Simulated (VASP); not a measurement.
# In2Au (I4/mmm) in VASP: single point with r2SCAN

Aim: the single point of In2Au with r2SCAN.

Program: VASP 6.6.1. These are calculated values, not measurements. Logs are shortened: lines on timing, memory, paths and dates and some standing lists are left out, and cuts for length are marked.

### 1 The cell of the first run

The structure is tetragonal, space group I4/mmm (No. 139). The conventional cell has a = 4.738 Å, b = 4.738 Å, c = 6.444 Å, α = 90.00°, β = 90.00°, γ = 90.00°. Within 3.8 Å of In (site symmetry -4m2) lie 4 Au at 2.86 Å and 6 In at 3.22 to 3.35 Å. Au (site symmetry 4/mmm) has 8 In at 2.86 Å within 3.8 Å.

### 2 Single point, r2SCAN (biaxial strain in the a-b plane: +2.0 %, then relaxed in part)

POSCAR reads:

```
In2Au
1.0
    3.3504553653      3.3504553653      0.0000000000
   -3.3504553653      3.3504553653      0.0000000000
    0.0000000000      0.0000000000      6.4438363816
In Au
4 2
Direct
    0.0000000000      0.5000000000      0.7500000000
    0.5000000000      0.0000000000      0.7500000000
    0.5000000000      0.0000000000      0.2500000000
    0.0000000000      0.5000000000      0.2500000000
    0.0000000000      0.0000000000      0.0000000000
    0.5000000000      0.5000000000      0.5000000000
```

INCAR.step1 reads:

```
ALGO = Normal
EDIFF = 1E-4
ENCUT = 520
GGA = PE
ISMEAR = 0
LASPH = True
LCHARG = False
LREAL = False
LWAVE = True
NBANDS = 46
NELM = 60
PREC = Accurate
SIGMA = 0.1
```

INCAR.step2 reads:

```
ALGO = Normal
EDIFF = 1E-6
ENCUT = 520
ISIF = 2
ISMEAR = 0
ISTART = 1
LASPH = True
LCHARG = True
LELF = True
LMIXTAU = True
LREAL = False
LVHAR = True
LWAVE = False
METAGGA = R2SCAN
NBANDS = 46
NELM = 60
PREC = Accurate
SIGMA = 0.1
```

KPOINTS reads:

```
k-points
0
Gamma
  8 8 6
```

Potentials or basis: VASP PAW PBE potentials, release 64 (In_d, Au).

Run with:

```sh
> cat potpaw_PBE.64/In_d/POTCAR potpaw_PBE.64/Au/POTCAR > POTCAR
> cp INCAR.step1 INCAR
> mpirun -np 1 vasp_std > vasp.out
> cp INCAR.step2 INCAR
> mpirun -np 1 vasp_std > vasp.out
```

OUTCAR:

```text
EDIFF = 1E-6
   ENCUT = 520
   ISIF = 2
   ISMEAR = 0
   ISTART = 1
   LASPH = True
   LREAL = False
   METAGGA = R2SCAN
   NELM = 60
   PREC = Accurate

 ion  position               nearest neighbor table
   1  0.000  0.500  0.750-   5 2.86   6 2.86   5 2.86   6 2.86   4 3.22   4 3.22   2 3.35   2 3.35
                             2 3.35   2 3.35
   2  0.500  0.000  0.750-   5 2.86   6 2.86   6 2.86   5 2.86   3 3.22   3 3.22   1 3.35   1 3.35
                             1 3.35   1 3.35
   3  0.500  0.000  0.250-   5 2.86   6 2.86   6 2.86   5 2.86   2 3.22   2 3.22   4 3.35   4 3.35
                             4 3.35   4 3.35
   4  0.000  0.500  0.250-   5 2.86   6 2.86   5 2.86   6 2.86   1 3.22   1 3.22   3 3.35   3 3.35
                             3 3.35   3 3.35
   5  0.000  0.000  0.000-   1 2.86   2 2.86   3 2.86   4 2.86   1 2.86   4 2.86   2 2.86   3 2.86

   6  0.500  0.500  0.500-   1 2.86   2 2.86   3 2.86   4 2.86   2 2.86   3 2.86   1 2.86   4 2.86

  LATTYP: Found a simple tetragonal cell.
 ALAT       =     4.7382594177
 C/A-ratio  =     1.3599585446

  Lattice vectors:

 A1 = (   3.3504553653,   3.3504553653,   0.0000000000)
 A2 = (  -3.3504553653,   3.3504553653,   0.0000000000)
 A3 = (   0.0000000000,   0.0000000000,   6.4438363816)

Analysis of symmetry for initial positions (statically):
=====================================================================
 Subroutine PRICEL returns following result:

  LATTYP: Found a body centered tetragonal cell.
 ALAT       =     4.7382594177
 C/A-ratio  =     1.3599585446

  Lattice vectors:

 A1 = (   0.0000000000,  -3.3504553653,  -3.2219181908)
 A2 = (   0.0000000000,   3.3504553653,  -3.2219181908)
 A3 = (   3.3504553653,   0.0000000000,   3.2219181908)

   2 primitive cells build up your supercell.

 Routine SETGRP: Setting up the symmetry group for a
 simple tetragonal supercell.

 Subroutine GETGRP returns: Found 16 space group operations
 (whereof 16 operations were pure point group operations)
 out of a pool of 16 trial point group operations.

The static configuration has the point symmetry D_4h.

Analysis of symmetry for dynamics (positions and initial velocities):
=====================================================================
 Subroutine PRICEL returns following result:

  LATTYP: Found a body centered tetragonal cell.
[... 114 lines left out ...]
   ISPIN  =      1    spin polarized calculation?
   LNONCOLLINEAR =      F non collinear calculations
   LSORBIT =      F    spin-orbit coupling
   LASPH  =      T    aspherical Exc in radial PAW
   ENCUT  =  520.0 eV  38.22 Ry    6.18 a.u.   8.81  8.81 11.98*2*pi/ulx,y,z
   NELM   =     60;   NELMIN=  2; NELMDL=  0     # of ELM steps
   EDIFF  = 0.1E-05   stopping-criterion for ELM
   LREAL  =      F    real-space projection
   EDIFFG = 0.1E-04   stopping-criterion for IOM
   NSW    =      0    number of steps for IOM
   IBRION =     -1    ionic relax: 0-MD 1-quasi-New 2-CG
   NFREE  =      0    steps in history (QN), initial steepest desc. (CG)
   ISIF   =      2    stress and relaxation
   ISYM   =      2    0-nonsym 1-usesym 2-fastsym
   POTIM  = 0.5000    time-step for ionic-motion
   TEBEG  =    0.0;   TEEND  =   0.0 temperature during run
   PSTRESS=    0.0 pullay stress
   NELECT =      74.0000    total number of electrons
   NUPDOWN=      -1.0000    fix difference up-down
   EMIN   =  10.00;   EMAX   =-10.00  energy-range for DOS
   EFERMI =   0.00;   METHOD = LEGACY
   ISMEAR =     0;   SIGMA  =   0.10  broadening in eV -4-tet -1-fermi 0-gaus
   EFERMI_NEDOS =   21; number of points for ismear=-14 and -15
   IALGO  =     38    algorithm
   IMIX   =      4    mixing-type and parameters
     AMIX     =   0.40;   BMIX     =  1.00
     AMIX_MAG =   1.60;   BMIX_MAG =  1.00
  volume/ion in A,a.u.               =      24.11       162.71
  Fermi-wavevector in a.u.,A,eV,Ry     =   1.309256  2.474136 23.322455  1.714152
  Thomas-Fermi vector in A             =   2.439867
   LORBIT       =      0    0 simple, 1 ext, 2 COOP (PROOUT), +10 PAW based schemes
   METAGGA = R2SCAN    functional components
   LHFCALC =     F    Hartree Fock is set to
   AEXX    =    0.0000 exact exchange contribution
   IVDW    =     0    specifies the selected vdW correction
   LEPSILON=     F    determine dielectric tensor
   LRPA    =     F    only Hartree local field effects (RPA)
 non-spin polarized calculation
 Gauss-broadening in eV      SIGMA  =   0.10
  energy-cutoff  :      520.00
  volume of cell :      144.67
 maximum number of plane-waves:      3944
 NGX is ok and might be reduce to    36
   NGX = 17   NGY = 17   NGZ = 23

 number of electron      74.0000039 magnetization

 Free energy of the ion-electron system (eV)
  ---------------------------------------------------
  ext. energy  EPLUGINS =         0.00000000
  ---------------------------------------------------
  free energy    TOTEN  =      -193.36315006 eV

  energy without entropy =     -193.35816807  energy(sigma->0) =     -193.36065907

 E-fermi :   7.4465     XC(G=0): -11.3222

 val. band max:        7.4389317707   @ k =   0.3750   0.0000   0.3333
 cond. band min:       7.5640895140   @ k =   0.1250   0.0000   0.0000
 fundamental gap:      0.1251577433
 Fermi energy:         7.4464902356

 k-point     1 :       0.0000    0.0000    0.0000
  band No.  band energies     occupation
      1      -8.0267      2.00000
      2      -7.9689      2.00000
      3      -7.9167      2.00000
      4      -7.9156      2.00000
      5      -7.8744      2.00000
      6      -7.8659      2.00000
[... 1165 lines left out ...]
     45      13.2710      0.00000
     46      13.2710      0.00000

 [... further k-points ...]
[... 5 lines left out ...]
  --------------------------------------------------------------------------------------
  -------------------------------------------------------------------------------------
  Total       -1.7022153     -1.7022153      0.0926494      0.0000000      0.0000000      0.0000000
  in kB      -18.8513686    -18.8513686      1.0260558      0.0000000      0.0000000      0.0000000
  external PRESSURE =     -12.2255605 kB  Pullay stress =       0.0000000 kB

 VOLUME and BASIS-vectors are now :
 -----------------------------------------------------------------------------
  energy-cutoff  :      520.00
  volume of cell :      144.67
      direct lattice vectors                 reciprocal lattice vectors
     3.350455365  3.350455365  0.000000000     0.149233446  0.149233446  0.000000000
    -3.350455365  3.350455365  0.000000000    -0.149233446  0.149233446  0.000000000
     0.000000000  0.000000000  6.443836382     0.000000000  0.000000000  0.155187056

 POSITION                                       TOTAL-FORCE (eV/Angst)
 -----------------------------------------------------------------------------------
     -1.67523      1.67523      4.83288         0.000000     -0.000000      0.000000
      1.67523      1.67523      4.83288        -0.000000      0.000000     -0.000000
      1.67523      1.67523      1.61096        -0.000000     -0.000000      0.000000
     -1.67523      1.67523      1.61096         0.000000      0.000000     -0.000000
      0.00000      0.00000      0.00000         0.000000      0.000000     -0.000000
      0.00000      3.35046      3.22192         0.000000      0.000000     -0.000000
 -----------------------------------------------------------------------------------
    total drift:                                0.000000      0.000000      0.000000

  FREE ENERGIE OF THE ION-ELECTRON SYSTEM (eV)
  ---------------------------------------------------
  free  energy   TOTEN  =      -193.3631500631 eV

  energy  without entropy=     -193.3581680717  energy(sigma->0) =     -193.36065907
```

OUTCAR.step1:

```text
EDIFF = 1E-4
   ENCUT = 520
   GGA = PE
   ISMEAR = 0
[... 1435 lines left out ...]
      1.67523      1.67523      1.61096         0.000000      0.000000      0.000000
     -1.67523      1.67523      1.61096         0.000000      0.000000     -0.000000
      0.00000      0.00000      0.00000        -0.000000     -0.000000     -0.000000
      0.00000      3.35046      3.22192         0.000000     -0.000000     -0.000000
 -----------------------------------------------------------------------------------
    total drift:                                0.000000      0.000000      0.000000

  FREE ENERGIE OF THE ION-ELECTRON SYSTEM (eV)
  ---------------------------------------------------
  free  energy   TOTEN  =       -18.1193571093 eV

  energy  without entropy=      -18.1111618043  energy(sigma->0) =      -18.11525946
```

OSZICAR.step1:

```text
N       E                     dE             d eps       ncg     rms          rms(c)
DAV:   1     0.828525259434E+03    0.82853E+03   -0.34625E+04  5538   0.214E+03
DAV:   2     0.960745561641E+02   -0.73245E+03   -0.70791E+03  5572   0.562E+02
DAV:   3    -0.134309343547E+02   -0.10951E+03   -0.10566E+03  5934   0.214E+02
DAV:   4    -0.190932089225E+02   -0.56623E+01   -0.55850E+01  6556   0.503E+01
DAV:   5    -0.193003291412E+02   -0.20712E+00   -0.20679E+00  7764   0.885E+00    0.106E+01
DAV:   6    -0.182150428689E+02    0.10853E+01   -0.51425E+00  6028   0.130E+01    0.605E+00
DAV:   7    -0.181432198076E+02    0.71823E-01   -0.31068E-01  6794   0.454E+00    0.345E+00
DAV:   8    -0.181210710642E+02    0.22149E-01   -0.88158E-02  7126   0.248E+00    0.347E-01
DAV:   9    -0.181189311404E+02    0.21399E-02   -0.15538E-02  7410   0.127E+00    0.306E-01
DAV:  10    -0.181192661404E+02   -0.33500E-03   -0.18510E-03  6684   0.344E-01    0.675E-02
DAV:  11    -0.181193571093E+02   -0.90969E-04   -0.10177E-04  4112   0.637E-02
   1 F= -.18119357E+02 E0= -.18115259E+02  d E =-.819530E-02
```

Wall time 8 min (1 thread of Intel Xeon 6975P-C (Granite Rapids), shared host); peak memory 0.47 GiB.

Results:

| Item | Value |
| --- | --- |
| Free energy | -193.3632 eV |
| Pressure | -1.2 GPa |
| Band gap on the k mesh | zero (bands 37 and 38 overlap by 3.03 eV) |

Caveat: the cell differs from its parent crystal (biaxial strain in the a-b plane: +2.0 %, then relaxed in part); the PAW data sets were made with another functional, which shifts forces and pressure a little; spin-orbit coupling is left out, which moves the levels of the heavy elements.

The gap in the log of VASP goes by the Fermi energy; the results here count the filled bands.